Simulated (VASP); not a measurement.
# Al14WO24 (a cell with a defect) in VASP: further runs, part 2 of 3

VASP 6.6.1.

## Step 3: Single point, PBE

INCAR

```
SYSTEM = Al14WO24
PREC     = Accurate       ! precision mode
ENCUT    = 520            ! plane-wave cutoff, eV
EDIFF    = 1E-6           ! SCF threshold, eV
ISMEAR   = 0              ! smearing method
SIGMA    = 0.01           ! smearing width, eV
LREAL    = Auto         
LASPH    = .TRUE.         ! aspherical terms in the spheres
NELM     = 120            ! most SCF steps
ALGO     = Normal         ! electronic algorithm
ISIF     = 2              ! what is computed and relaxed
LWAVE    = .FALSE.        ! write WAVECAR
LCHARG   = .FALSE.        ! write CHGCAR
GGA      = PE             ! functional
NBANDS   = 125            ! bands
GGA_COMPAT= .FALSE.
```

KPOINTS

```
Automatic mesh
0
Gamma
  1 1 1
  0.25 0.25 0.25
```

POSCAR

```
Al14WO24
1.0
    2.4039417622      1.3879164235      4.3742070937
   -4.8078835245      2.7758328471      8.7484141875
    0.0000000000     -5.5516656942      8.7484141875
W Al O
1 14 24
Direct
    0.6446569744      0.3374384034      0.3362500093
    0.1530908814      0.0781423915      0.0705730875
    0.3789283642      0.1696808999      0.1690576231
    0.6408953632      0.3301012937      0.8156638629
    0.8542331994      0.4266486045      0.9188261022
    0.1487929131      0.0743904541      0.5742904698
    0.3407936943      0.1686307444      0.6890552877
    0.6467873679      0.8155903291      0.3272743496
    0.8477824704      0.9225933701      0.4276793236
    0.1285673293      0.5750603149      0.0856114405
    0.3222601570      0.7004637936      0.1649990744
    0.6569949637      0.8220961688      0.8201966460
    0.8551247739      0.9247141358      0.9253488846
    0.1683898892      0.5729629090      0.5751880654
    0.3614952104      0.6712977894      0.6795042012
    0.4393451615      0.0302562018      0.3754711616
    0.9421504537      0.1270659954      0.2795541485
    0.0755751430      0.3671067805      0.2116485112
    0.7602695868      0.2219600287      0.0233076124
    0.2860042317      0.2668373758      0.4669930654
    0.5666398428      0.4647593719      0.1258092113
    0.4475162456      0.0263754649      0.8768717220
    0.9444320211      0.1266215895      0.7752669542
    0.0586384641      0.3754300672      0.7173615717
    0.7447895752      0.2102456008      0.5378567936
    0.2515480464      0.2763111307      0.9706237091
    0.5276523781      0.4801697868      0.6362984575
    0.4203479689      0.5430768036      0.3654393490
    0.9575954933      0.6423669270      0.2579148718
    0.0496097655      0.8873831476      0.2194917911
    0.7431074084      0.7225621495      0.0289315755
    0.2450377228      0.7814219913      0.4716184067
    0.5577002633      0.9738462286      0.1238981791
    0.4378824644      0.5287236195      0.8832306867
    0.9325917216      0.6262188821      0.7813531813
    0.0570484365      0.8744723299      0.7218016224
    0.7564676000      0.7220510056      0.5264055880
    0.2569264966      0.7844679708      0.9631842907
    0.5540531552      0.9706959969      0.6260514019
```

Potentials or basis: VASP PAW PBE potentials, release 64 (W_sv, Al, O).

On the command line:

```sh
$ cat potpaw_PBE.64/W_sv/POTCAR potpaw_PBE.64/Al/POTCAR potpaw_PBE.64/O/POTCAR > POTCAR
$ mpirun -np 1 vasp_std > vasp.out
```

OUTCAR:

```text
SYSTEM = Al14WO24
   PREC = Accurate
   ENCUT = 520
   EDIFF = 1E-6
   ISMEAR = 0
   LREAL = Auto
   LASPH = .TRUE.
   NELM = 120
   ISIF = 2
   GGA = PE

 ion  position               nearest neighbor table
   1  0.645  0.337  0.336-  20 1.84  28 1.87  25 1.92  21 1.94  18 1.95  17 2.02   7 2.86  11 2.95
                             3 2.98  14 3.35  10 3.38
   2  0.153  0.078  0.071-  30 1.83  22 1.86  19 1.86  26 1.93  33 1.98  17 2.02   3 2.65   5 2.80
                            13 2.82   9 2.87  11 3.12   7 3.15   3 3.18
   3  0.379  0.170  0.169-  19 1.83  18 1.85  16 1.87  33 1.91  26 2.00  17 2.06   2 2.65   4 2.83
                             8 2.83   1 2.98   2 3.18   6 3.31  10 3.32
   4  0.641  0.330  0.816-  27 1.77  26 1.88  23 1.89  24 2.01  34 2.04  19 2.06   5 2.68  15 2.72
                             7 2.80   3 2.83   5 3.22  13 3.30
   5  0.854  0.427  0.919-  35 1.85  26 1.90  21 1.91  34 1.94  24 1.97  19 1.97   4 2.68  14 2.77
                             2 2.80  10 2.92   4 3.22  12 3.25
   6  0.149  0.074  0.574-  25 1.86  16 1.86  36 1.88  23 1.97  20 1.98  39 1.98   7 2.67   9 2.80
                            13 2.81  15 3.28   7 3.30   3 3.31
   7  0.341  0.169  0.689-  22 1.82  24 1.86  25 1.88  23 1.92  39 1.99  20 2.04   6 2.67  12 2.78
                             4 2.80   1 2.86   2 3.15   6 3.30  14 3.32
[... 398 lines left out ...]
    112      15.1923      0.00000
 [bands above 112 left out]

------------------------ aborting loop because EDIFF is reached ----------------------------------------

  FORCE on cell =-STRESS in cart. coord.  units (eV):
  Direction    XX          YY          ZZ          XY          YZ          ZX
  --------------------------------------------------------------------------------------
  -------------------------------------------------------------------------------------
  Total       10.0124624     11.5598009     10.7157180     -0.9092870     -0.1102664     -0.9076724
  in kB       45.7987517     52.8765482     49.0155659     -4.1592374     -0.5043777     -4.1518523
  external PRESSURE =      49.2302886 kB  Pullay stress =       0.0000000 kB

 VOLUME and BASIS-vectors are now :
 -----------------------------------------------------------------------------
  energy-cutoff  :      520.00
  volume of cell :      350.27
      direct lattice vectors                 reciprocal lattice vectors
     2.403941762  1.387916424  4.374207094     0.207991728  0.120084080  0.076204287
    -4.807883525  2.775832847  8.748414187    -0.103995864  0.060042040  0.038102144
     0.000000000 -5.551665694  8.748414187    -0.000000000 -0.120084080  0.038102144

 POSITION                                       TOTAL-FORCE (eV/Angst)
 -----------------------------------------------------------------------------------
     -0.07265     -0.03535      8.71357         0.115077      0.110326     -0.016324
     -0.00768      0.03759      1.97068         0.002350      0.000900     -0.008896
      0.09512      0.05838      4.62094         0.004873     -0.001279      0.004487
     -0.04641     -2.72248     12.82704         0.019403      0.002370     -0.007379
      0.00225     -2.73111     15.50736        -0.002010     -0.001239      0.008945
      0.00003     -2.77526      6.32578        -0.017727      0.003137     -0.004954
[... 31 lines left out ...]
     -3.15399     -2.81313     16.41304        -0.003095     -0.001579     -0.002324
     -3.33508     -0.01216     16.39255        -0.001579      0.005928     -0.000984
 -----------------------------------------------------------------------------------
    total drift:                               -0.011886      0.006802     -0.000589

  FREE ENERGIE OF THE ION-ELECTRON SYSTEM (eV)
  ---------------------------------------------------
  free  energy   TOTEN  =      -295.9209633635 eV

  energy  without entropy=     -295.9209633635  energy(sigma->0) =     -295.92096336
```

OSZICAR:

```text
N       E                     dE             d eps       ncg     rms          rms(c)
DAV:   1     0.131303141615E+04    0.13130E+04   -0.10798E+05   258   0.155E+03
DAV:   2    -0.237252116026E+03   -0.15503E+04   -0.15065E+04   298   0.360E+02
DAV:   3    -0.334671911072E+03   -0.97420E+02   -0.96953E+02   295   0.978E+01
DAV:   4    -0.336031726201E+03   -0.13598E+01   -0.13561E+01   292   0.126E+01
DAV:   5    -0.336057472806E+03   -0.25747E-01   -0.25724E-01   300   0.167E+00    0.574E+01
DAV:   6    -0.295713368655E+03    0.40344E+02   -0.17631E+02   292   0.409E+01    0.156E+01
DAV:   7    -0.296088883242E+03   -0.37551E+00   -0.14613E+01   292   0.127E+01    0.136E+01
DAV:   8    -0.295905794851E+03    0.18309E+00   -0.11306E+00   284   0.451E+00    0.518E+00
DAV:   9    -0.295913599345E+03   -0.78045E-02   -0.30315E-01   284   0.213E+00    0.107E+00
DAV:  10    -0.295917473957E+03   -0.38746E-02   -0.38496E-02   300   0.920E-01    0.491E-01
DAV:  11    -0.295920684059E+03   -0.32101E-02   -0.16195E-02   284   0.475E-01    0.272E-01
DAV:  12    -0.295920796470E+03   -0.11241E-03   -0.20102E-03   300   0.202E-01    0.106E-01
DAV:  13    -0.295920954988E+03   -0.15852E-03   -0.85310E-04   292   0.102E-01    0.421E-02
DAV:  14    -0.295920962832E+03   -0.78435E-05   -0.70627E-05   300   0.411E-02    0.224E-02
DAV:  15    -0.295920963329E+03   -0.49722E-06   -0.64423E-05   292   0.349E-02    0.109E-02
DAV:  16    -0.295920963363E+03   -0.34381E-07   -0.93930E-06   292   0.132E-02
   1 F= -.29592096E+03 E0= -.29592096E+03  d E =0.000000E+00
```

It took 1.8 min on 1 thread of Intel Xeon Platinum 8488C (Sapphire Rapids), shared host; peak memory 0.54 GiB.

Results:

| Property | Result |
| --- | --- |
| Free energy | -295.9210 eV |
| Pressure | 4.9 GPa |
| Largest force | 0.272 eV/Å |
| Band gap on the k mesh | 2.24 eV |

Forces in eV/Å, atoms in the order of the input:
```
W    0.115  0.110 -0.016
Al   0.002  0.001 -0.009
Al   0.005 -0.001  0.004
Al   0.019  0.002 -0.007
Al  -0.002 -0.001  0.009
Al  -0.018  0.003 -0.005
Al  -0.006 -0.013  0.013
Al  -0.003 -0.009 -0.005
Al   0.004  0.000  0.010
Al   0.010 -0.007 -0.009
Al   0.014  0.005  0.027
Al  -0.004  0.002 -0.004
Al  -0.002  0.003  0.011
Al   0.002  0.019 -0.014
Al  -0.013  0.013  0.013
O   -0.006  0.004 -0.001
O    0.083  0.001 -0.052
O    0.051  0.105  0.078
O   -0.001 -0.003 -0.003
O   -0.078 -0.207 -0.160
O   -0.063  0.108 -0.084
O    0.002 -0.005  0.002
O   -0.003 -0.005  0.003
O    0.004  0.000 -0.002
O    0.084 -0.111  0.093
O    0.002  0.000  0.002
O    0.007 -0.003 -0.011
O   -0.196 -0.006  0.128
O   -0.004 -0.002 -0.009
O    0.002 -0.001 -0.002
O    0.002 -0.003 -0.004
O   -0.003  0.005  0.004
O    0.003 -0.002  0.004
O   -0.007  0.003  0.000
O   -0.001 -0.003  0.002
O    0.005 -0.002 -0.003
O   -0.001 -0.005  0.002
O   -0.003 -0.002 -0.002
O   -0.002  0.006 -0.001
```

Stress tensor (GPa, compression positive):
```
 4.58 -0.42 -0.42
-0.42  5.29 -0.05
-0.42 -0.05  4.90
```

Levels at points of the mesh, in eV from the valence-band top:
```tsv
k point	band 96	band 97	band 98	band 99	band 100	band 101	band 102	band 103	band 104	band 105
(0.25, 0.25, 0.25)	-1.07	-1.03	-0.88	-0.33	0.00	2.24	2.60	2.78	6.08	7.05
```

Caveat: the k points lie up to 1.22 Å⁻¹ apart, too coarse for converged energies, forces and pressures; spin-orbit coupling is left out, which moves the levels of the heavy elements.

## Step 4: Single point, r2SCAN

POSCAR is that of step 3.

INCAR.step1

```
SYSTEM = Al14WO24
ALGO = Normal
EDIFF = 1E-5
ENCUT = 580
GGA = PE
GGA_COMPAT = .FALSE.
ISMEAR = -1
LASPH = .TRUE.
LCHARG = .FALSE.
LREAL = Auto
LWAVE = .TRUE.
NBANDS = 125
NELM = 120
PREC = Accurate
SIGMA = 0.01
```

INCAR.step2

```
SYSTEM = Al14WO24
ALGO = Normal
EDIFF = 1E-6
ENCUT = 580
GGA_COMPAT = .FALSE.
ISIF = 2
ISMEAR = -1
ISTART = 1
LASPH = .TRUE.
LCHARG = .FALSE.
LMIXTAU = .TRUE.
LREAL = Auto
LWAVE = .FALSE.
METAGGA = R2SCAN
NBANDS = 125
NELM = 120
PREC = Accurate
SIGMA = 0.01
```

KPOINTS is that of step 3.

On the command line:

```sh
$ cat potpaw_PBE.64/W_sv/POTCAR potpaw_PBE.64/Al/POTCAR potpaw_PBE.64/O/POTCAR > POTCAR
$ cp INCAR.step1 INCAR
$ mpirun -np 1 vasp_std > vasp.out
$ cp INCAR.step2 INCAR
$ mpirun -np 1 vasp_std > vasp.out
```

Wall time 7.2 min (1 thread of Intel Xeon Platinum 8488C (Sapphire Rapids), shared host); peak memory 0.7 GiB.

The run converged. Its results:

* Free energy: -413.0456 eV
* Pressure: -2.8 GPa
* Largest force: 0.290 eV/Å
* Band gap on the k mesh: 2.53 eV

Forces on the atoms (eV/Å):
```
W    0.020  0.000 -0.017
Al   0.006  0.012  0.018
Al   0.030  0.016 -0.025
Al   0.007  0.047  0.011
Al  -0.012  0.002 -0.056
Al  -0.003  0.004  0.037
Al  -0.006 -0.045 -0.033
Al   0.023 -0.034  0.016
Al   0.038 -0.027 -0.059
Al  -0.012 -0.030  0.026
Al  -0.050 -0.020 -0.013
Al   0.010 -0.002  0.021
Al  -0.008  0.026 -0.050
Al   0.010  0.022  0.058
Al   0.024  0.030 -0.057
O    0.034  0.021  0.017
O    0.080  0.035 -0.030
O    0.036  0.083 -0.077
O   -0.018 -0.010  0.012
O    0.136 -0.098  0.091
O   -0.045  0.070 -0.027
O   -0.001  0.012 -0.003
O    0.044  0.039  0.019
O    0.009 -0.075  0.033
O    0.043 -0.079 -0.086
O    0.029 -0.031 -0.010
O   -0.171 -0.212  0.098
O   -0.080 -0.001 -0.082
O   -0.074  0.248  0.094
O    0.032 -0.001 -0.001
O   -0.032  0.034  0.006
O    0.018 -0.008 -0.025
O   -0.060  0.003  0.011
O    0.046  0.030  0.004
O    0.016  0.015  0.001
O   -0.024 -0.044  0.002
O   -0.066  0.032  0.015
O    0.003 -0.060  0.048
O   -0.031 -0.003  0.012
```

Stress tensor (GPa, compression positive):
```
-3.27 -0.45 -0.48
-0.45 -2.61 -0.08
-0.48 -0.08 -2.61
```

Levels at points of the mesh, in eV from the valence-band top:
```csv
k point,band 96,band 97,band 98,band 99,band 100,band 101,band 102,band 103,band 104,band 105
"(0.25, 0.25, 0.25)",-1.11,-1.07,-0.90,-0.34,0.00,2.53,2.89,3.07,6.93,7.45
```

Caveat: the k points lie up to 1.22 Å⁻¹ apart, too coarse for converged energies, forces and pressures; the PAW data sets were made with another functional, which shifts forces and pressure a little; spin-orbit coupling is left out, which moves the levels of the heavy elements.

[end of part 2 of 3]
